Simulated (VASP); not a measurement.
# LuAl8Fe4 (I4/mmm) in VASP: single point with r2SCAN

Aim: the single point of LuAl8Fe4 with r2SCAN.

All numbers are computed with VASP 6.6.1; they aren't measurements. Logs are shortened: lines on timing, memory, paths and dates and some standing lists are left out, and cuts for length are marked.

**1. The cell of the first run**

The structure is tetragonal, space group I4/mmm (No. 139). The conventional cell has a = 8.726 Å, b = 8.726 Å, c = 5.044 Å, α = 90.00°, β = 90.00°, γ = 90.00°. Within 3.9 Å of Lu (site symmetry 4/mmm) lie 12 Al at 2.97 to 3.17 Å and 8 Fe at 3.33 Å. Within 3.3 Å of Al (site symmetry m2m) lie 4 Fe at 2.53 Å and 6 Al at 2.71 to 2.82 Å and 2 Lu at 3.17 Å. Within 3.5 Å of Al (site symmetry m2m) lie 4 Fe at 2.64 Å and 9 Al at 2.73 to 3.20 Å and 1 Lu at 2.97 Å. Fe (site symmetry 2/m) has 2 Fe at 2.52 Å and 8 Al at 2.53 to 2.64 Å and 2 Lu at 3.33 Å within 3.4 Å.

**2. Single point, r2SCAN**

Contents of POSCAR:

```
LuAl8Fe4
1.0
   -4.3628000000      4.3628000000      2.5220500000
    4.3628000000     -4.3628000000      2.5220500000
    4.3628000000      4.3628000000     -2.5220500000
Lu Al Fe
1 8 4
Direct
    0.0000000000      0.0000000000      0.0000000000
    0.5000000000      0.2807000000      0.7807000000
    0.2807000000      0.5000000000      0.7807000000
    0.5000000000      0.7193000000      0.2193000000
    0.7193000000      0.5000000000      0.2193000000
    0.0000000000      0.3404900000      0.3404900000
    0.3404900000      0.0000000000      0.3404900000
    0.0000000000      0.6595100000      0.6595100000
    0.6595100000      0.0000000000      0.6595100000
    0.5000000000      0.5000000000      0.5000000000
    0.5000000000      0.0000000000      0.0000000000
    0.0000000000      0.0000000000      0.5000000000
    0.0000000000      0.5000000000      0.0000000000
```

Contents of INCAR.step1:

```
PREC     = Accurate       # precision mode
ENCUT    = 520            # plane-wave cutoff, eV
ISMEAR   = -1             # smearing method
SIGMA    = 0.05           # smearing width, eV
LREAL    = F              # projectors in reciprocal space
LASPH    = T              # aspherical terms in the spheres
NELM     = 100            # most SCF steps
NBANDS   = 52             # bands
GGA      = PE             # functional
ALGO     = Normal         # electronic algorithm
EDIFF    = 1E-4           # SCF threshold, eV
LWAVE    = T              # write WAVECAR
LCHARG   = F              # write CHGCAR
```

Contents of INCAR.step2:

```
PREC     = Accurate       # precision mode
ENCUT    = 520            # plane-wave cutoff, eV
EDIFF    = 1E-6           # SCF threshold, eV
ISMEAR   = -1             # smearing method
SIGMA    = 0.05           # smearing width, eV
LREAL    = F              # projectors in reciprocal space
LASPH    = T              # aspherical terms in the spheres
NELM     = 100            # most SCF steps
ALGO     = Normal         # electronic algorithm
ISIF     = 2              # what is computed and relaxed
LWAVE    = F              # write WAVECAR
LCHARG   = T              # write CHGCAR
METAGGA  = R2SCAN         # meta-GGA
LMIXTAU  = T            
LELF     = T              # ELF
LVHAR    = T            
NBANDS   = 52             # bands
ISTART   = 1
```

Contents of KPOINTS:

```
Automatic mesh
0
Gamma
  5 5 5
```

Potentials or basis: VASP PAW PBE potentials, release 64 (Lu, Al, Fe).

Started as:

```
$ cat potpaw_PBE.64/Lu/POTCAR potpaw_PBE.64/Al/POTCAR potpaw_PBE.64/Fe/POTCAR > POTCAR
$ cp INCAR.step1 INCAR
$ mpirun -np 1 vasp_std > vasp.out
$ cp INCAR.step2 INCAR
$ mpirun -np 1 vasp_std > vasp.out
```

OUTCAR:

```text
PREC = Accurate
   ENCUT = 520
   EDIFF = 1E-6
   ISMEAR = -1
   LREAL = F
   LASPH = T
   NELM = 100
   ISIF = 2
   METAGGA = R2SCAN
   ISTART = 1

 ion  position               nearest neighbor table
   1  0.000  0.000  0.000-   6 2.97   7 2.97   8 2.97   9 2.97   5 3.17   4 3.17   2 3.17   3 3.17
                             5 3.17   4 3.17   2 3.17   3 3.17  12 3.33  10 3.33  13 3.33  11 3.33
   2  0.500  0.281  0.781-  10 2.53  11 2.53  13 2.53  12 2.53   3 2.71   5 2.71   8 2.73   8 2.73
                             9 2.82   7 2.82   1 3.17   1 3.17
   3  0.281  0.500  0.781-  10 2.53  11 2.53  13 2.53  12 2.53   2 2.71   4 2.71   9 2.73   9 2.73
                             8 2.82   6 2.82   1 3.17   1 3.17
   4  0.500  0.719  0.219-  10 2.53  11 2.53  12 2.53  13 2.53   3 2.71   5 2.71   6 2.73   6 2.73
                             7 2.82   9 2.82   1 3.17   1 3.17
   5  0.719  0.500  0.219-  10 2.53  12 2.53  13 2.53  11 2.53   2 2.71   4 2.71   7 2.73   7 2.73
                             6 2.82   8 2.82   1 3.17   1 3.17
   6  0.000  0.340  0.340-  10 2.64  12 2.64  13 2.64  11 2.64   4 2.73   4 2.73   8 2.78   5 2.82
                             3 2.82   1 2.97   9 3.20   7 3.20   7 3.20   9 3.20
   7  0.340  0.000  0.340-  10 2.64  11 2.64  12 2.64  13 2.64   5 2.73   5 2.73   9 2.78   4 2.82
                             2 2.82   1 2.97   8 3.20   6 3.20   6 3.20   8 3.20
   8  0.000  0.660  0.660-  12 2.64  13 2.64  10 2.64  11 2.64   2 2.73   2 2.73   6 2.78   3 2.82
                             5 2.82   1 2.97   9 3.20   7 3.20   9 3.20   7 3.20
   9  0.660  0.000  0.660-  11 2.64  12 2.64  10 2.64  13 2.64   3 2.73   3 2.73   7 2.78   2 2.82
                             4 2.82   1 2.97   8 3.20   6 3.20   8 3.20   6 3.20
  10  0.500  0.500  0.500-  12 2.52  12 2.52   4 2.53   5 2.53   2 2.53   3 2.53   8 2.64   7 2.64
                             6 2.64   9 2.64   1 3.33   1 3.33
  11  0.500  0.000  0.000-  13 2.52  13 2.52   5 2.53   2 2.53   3 2.53   4 2.53   9 2.64   7 2.64
                             8 2.64   6 2.64   1 3.33   1 3.33
  12  0.000  0.000  0.500-  10 2.52  10 2.52   2 2.53   5 2.53   4 2.53   3 2.53   6 2.64   7 2.64
                             8 2.64   9 2.64   1 3.33   1 3.33
  13  0.000  0.500  0.000-  11 2.52  11 2.52   5 2.53   3 2.53   2 2.53   4 2.53   8 2.64   6 2.64
                             7 2.64   9 2.64   1 3.33   1 3.33

  LATTYP: Found a body centered tetragonal cell.
 ALAT       =     8.7256000000
 C/A-ratio  =     0.5780805904

  Lattice vectors:

 A1 = (  -4.3628000000,   4.3628000000,   2.5220500000)
 A2 = (   4.3628000000,  -4.3628000000,   2.5220500000)
 A3 = (   4.3628000000,   4.3628000000,  -2.5220500000)

Analysis of symmetry for initial positions (statically):
=====================================================================
 Subroutine PRICEL returns:
 Original cell was already a primitive cell.

 Routine SETGRP: Setting up the symmetry group for a
 body centered tetragonal supercell.

 Subroutine GETGRP returns: Found 16 space group operations
 (whereof 16 operations were pure point group operations)
 out of a pool of 16 trial point group operations.

The static configuration has the point symmetry D_4h.

Analysis of symmetry for dynamics (positions and initial velocities):
=====================================================================
 Subroutine PRICEL returns:
 Original cell was already a primitive cell.

 Routine SETGRP: Setting up the symmetry group for a
 body centered tetragonal supercell.

 Subroutine GETGRP returns: Found 16 space group operations
 (whereof 16 operations were pure point group operations)
 out of a pool of 16 trial point group operations.

The dynamic configuration has the point symmetry D_4h.

 Subroutine INISYM returns: Found 16 space group operations
 (whereof 16 operations are pure point group operations),
 and found     1 'primitive' translations

----------------------------------------------------------------------------------------

                                     Primitive cell

  volume of cell :     192.0190

  direct lattice vectors                    reciprocal lattice vectors
    -4.362800000  4.362800000  2.522050000     0.000000000  0.114605299  0.198251422
     4.362800000 -4.362800000  2.522050000     0.114605299  0.000000000  0.198251422
     4.362800000  4.362800000 -2.522050000     0.114605299  0.114605299  0.000000000

  length of vectors
     6.665492021  6.665492021  6.665492021     0.228993452  0.228993452  0.162076369
[... 45 lines left out ...]
     0.022921060  0.022921060  0.000000000     0.000000000  0.000000000  0.200000000

  Length of vectors
     0.045798690  0.045798690  0.032415274

  Shift w.r.t. Gamma in fractional coordinates (k-lattice)
     0.000000000  0.000000000  0.000000000

 Subroutine IBZKPT returns following result:
 ===========================================

 Found     18 irreducible k-points:

 Following reciprocal coordinates:
            Coordinates               Weight
  0.000000  0.000000  0.000000      1.000000
  0.200000  0.000000 -0.000000      8.000000
  0.400000  0.000000  0.000000      8.000000
  0.200000  0.200000 -0.000000      8.000000
  0.400000  0.200000  0.000000     16.000000
 -0.400000  0.200000  0.000000     16.000000
[... 10 lines left out ...]
 -0.400000  0.400000  0.400000      4.000000
 -0.400000 -0.400000  0.400000      2.000000
   k-points           NKPTS =     18   k-points in BZ     NKDIM =     18   number of bands    NBANDS=     52
   number of dos      NEDOS =    301   number of ions     NIONS =     13
   total plane-waves  NPLWV = 125000
   dimension x,y,z NGX =    50 NGY =   50 NGZ =   50
   dimension x,y,z NGXF=   100 NGYF=  100 NGZF=  100
   ions per type =               1   8   4
   NGX,Y,Z   is equivalent  to a cutoff of  12.47, 12.47, 12.47 a.u.
   NGXF,Y,Z  is equivalent  to a cutoff of  24.94, 24.94, 24.94 a.u.
 SYSTEM =  unknown system
   PREC   = accura    normal or accurate (medium, high low for compatibility)
   ISTART =      1    job   : 0-new  1-cont  2-samecut
   ICHARG =      0    charge: 1-file 2-atom 10-const
   ISPIN  =      1    spin polarized calculation?
   LNONCOLLINEAR =      F non collinear calculations
   LSORBIT =      F    spin-orbit coupling
   LASPH  =      T    aspherical Exc in radial PAW
   ENCUT  =  520.0 eV  38.22 Ry    6.18 a.u.  12.39 12.39 12.39*2*pi/ulx,y,z
   NELM   =    100;   NELMIN=  2; NELMDL=  0     # of ELM steps
   EDIFF  = 0.1E-05   stopping-criterion for ELM
   LREAL  =      F    real-space projection
   EDIFFG = 0.1E-04   stopping-criterion for IOM
   NSW    =      0    number of steps for IOM
   IBRION =     -1    ionic relax: 0-MD 1-quasi-New 2-CG
   NFREE  =      0    steps in history (QN), initial steepest desc. (CG)
   ISIF   =      2    stress and relaxation
   ISYM   =      2    0-nonsym 1-usesym 2-fastsym
   POTIM  = 0.5000    time-step for ionic-motion
   TEBEG  =    0.0;   TEEND  =   0.0 temperature during run
   PSTRESS=    0.0 pullay stress
   NELECT =      81.0000    total number of electrons
   NUPDOWN=      -1.0000    fix difference up-down
   EMIN   =  10.00;   EMAX   =-10.00  energy-range for DOS
   EFERMI =   0.00;   METHOD = LEGACY
   ISMEAR =    -1;   SIGMA  =   0.05  broadening in eV -4-tet -1-fermi 0-gaus
   EFERMI_NEDOS =   21; number of points for ismear=-14 and -15
   IALGO  =     38    algorithm
   IMIX   =      4    mixing-type and parameters
     AMIX     =   0.40;   BMIX     =  1.00
     AMIX_MAG =   1.60;   BMIX_MAG =  1.00
  volume/ion in A,a.u.               =      14.77        99.68
  Fermi-wavevector in a.u.,A,eV,Ry     =   1.227783  2.320174 20.510129  1.507452
  Thomas-Fermi vector in A             =   2.362734
   LORBIT       =      0    0 simple, 1 ext, 2 COOP (PROOUT), +10 PAW based schemes
   METAGGA = R2SCAN    functional components
   LHFCALC =     F    Hartree Fock is set to
   AEXX    =    0.0000 exact exchange contribution
   IVDW    =     0    specifies the selected vdW correction
   LEPSILON=     F    determine dielectric tensor
   LRPA    =     F    only Hartree local field effects (RPA)
 non-spin polarized calculation
  energy-cutoff  :      520.00
  volume of cell :      192.02
 maximum number of plane-waves:      5188
 NGX is ok and might be reduce to    50
   NGX = 25   NGY = 25   NGZ = 25

 number of electron      81.0000014 magnetization

 Free energy of the ion-electron system (eV)
  ---------------------------------------------------
  ext. energy  EPLUGINS =         0.00000000
  ---------------------------------------------------
  free energy    TOTEN  =      -152.27289005 eV

  energy without entropy =     -152.13335462  energy(sigma->0) =     -152.20312234

 E-fermi :   6.9579     XC(G=0): -12.0939

 val. band max:        6.9379363637   @ k =   0.4000   0.4000   0.0000
 cond. band min:       6.9631653766   @ k =  -0.4000   0.2000   0.0000
 fundamental gap:      0.0252290129
 Fermi energy:         6.9579194327

 k-point     1 :       0.0000    0.0000    0.0000
  band No.  band energies     occupation
      1     -50.6960      2.00000
      2     -20.7482      2.00000
      3     -20.7216      2.00000
      4     -20.7216      2.00000
      5      -3.9014      2.00000
      6      -0.0093      2.00000
[... 979 lines left out ...]
     51       9.9743      0.00000
     52      10.1029      0.00000

------------------------ aborting loop because EDIFF is reached ----------------------------------------

  FORCE on cell =-STRESS in cart. coord.  units (eV):
  Direction    XX          YY          ZZ          XY          YZ          ZX
  --------------------------------------------------------------------------------------
  -------------------------------------------------------------------------------------
  Total       -9.5421694     -9.5421694    -11.2876000      0.0000000      0.0000000     -0.0000000
  in kB      -79.6183940    -79.6183940    -94.1819983      0.0000000      0.0000000     -0.0000000
  external PRESSURE =     -84.4729288 kB  Pullay stress =       0.0000000 kB

 VOLUME and BASIS-vectors are now :
 -----------------------------------------------------------------------------
  energy-cutoff  :      520.00
  volume of cell :      192.02
      direct lattice vectors                 reciprocal lattice vectors
    -4.362800000  4.362800000  2.522050000     0.000000000  0.114605299  0.198251422
     4.362800000 -4.362800000  2.522050000     0.114605299  0.000000000  0.198251422
     4.362800000  4.362800000 -2.522050000     0.114605299  0.114605299  0.000000000

 POSITION                                       TOTAL-FORCE (eV/Angst)
 -----------------------------------------------------------------------------------
      0.00000      0.00000      0.00000         0.000000      0.000000     -0.000000
      2.44928      4.36280      0.00000        -0.075834      0.000000      0.000000
      4.36280      2.44928      0.00000         0.000000     -0.075834      0.000000
      1.91352     -0.00000      2.52205         0.075834      0.000000     -0.000000
     -0.00000      1.91352      2.52205         0.000000      0.075834     -0.000000
      2.97098      0.00000      0.00000        -0.088723      0.000000      0.000000
      0.00000      2.97098      0.00000         0.000000     -0.088723      0.000000
      5.75462      0.00000      0.00000         0.088723      0.000000      0.000000
      0.00000      5.75462      0.00000         0.000000      0.088723      0.000000
      2.18140      2.18140      1.26103         0.000000      0.000000      0.000000
     -2.18140      2.18140      1.26103         0.000000      0.000000      0.000000
      2.18140      2.18140     -1.26103         0.000000      0.000000     -0.000000
      2.18140     -2.18140      1.26103         0.000000      0.000000     -0.000000
 -----------------------------------------------------------------------------------
    total drift:                                0.000000     -0.000000      0.000000

  FREE ENERGIE OF THE ION-ELECTRON SYSTEM (eV)
  ---------------------------------------------------
  free  energy   TOTEN  =      -152.2728900502 eV

  energy  without entropy=     -152.1333546240  energy(sigma->0) =     -152.20312234
```

Run time: 17 min. Hardware: 1 thread of Intel Xeon Platinum 8259CL at 2.50GHz (Skylake/Cascade Lake), shared host; peak memory 0.49 GiB.

What came out:

| Item | Value |
| --- | --- |
| Free energy | -152.2729 eV |
| Pressure | -8.4 GPa |
| Largest force | 0.089 eV/Å |
| Band gap on the k mesh | zero (an odd number of electrons rules out a gap without spin polarisation) |

Forces in eV/Å, atoms in the order of the input:
```
Lu   0.000  0.000  0.000
Al  -0.076  0.000  0.000
Al   0.000 -0.076  0.000
Al   0.076  0.000  0.000
Al   0.000  0.076  0.000
Al  -0.089  0.000  0.000
Al   0.000 -0.089  0.000
Al   0.089  0.000  0.000
Al   0.000  0.089  0.000
Fe   0.000  0.000  0.000
Fe   0.000  0.000  0.000
Fe   0.000  0.000  0.000
Fe   0.000  0.000  0.000
```

Levels at points of the mesh, in eV from the Fermi level:
```csv
k point,band 37,band 38,band 39,band 40,band 41,band 42,band 43,band 44,band 45,band 46
"(0.00, 0.00, 0.00)",-0.86,-0.86,-0.50,-0.33,0.07,0.07,0.10,0.10,1.14,1.61
```

Caveat: the cell stands under tension; the PAW data sets were made with another functional, which shifts forces and pressure a little; spin-orbit coupling is left out, which moves the levels of the heavy elements; the run has no spin polarisation.
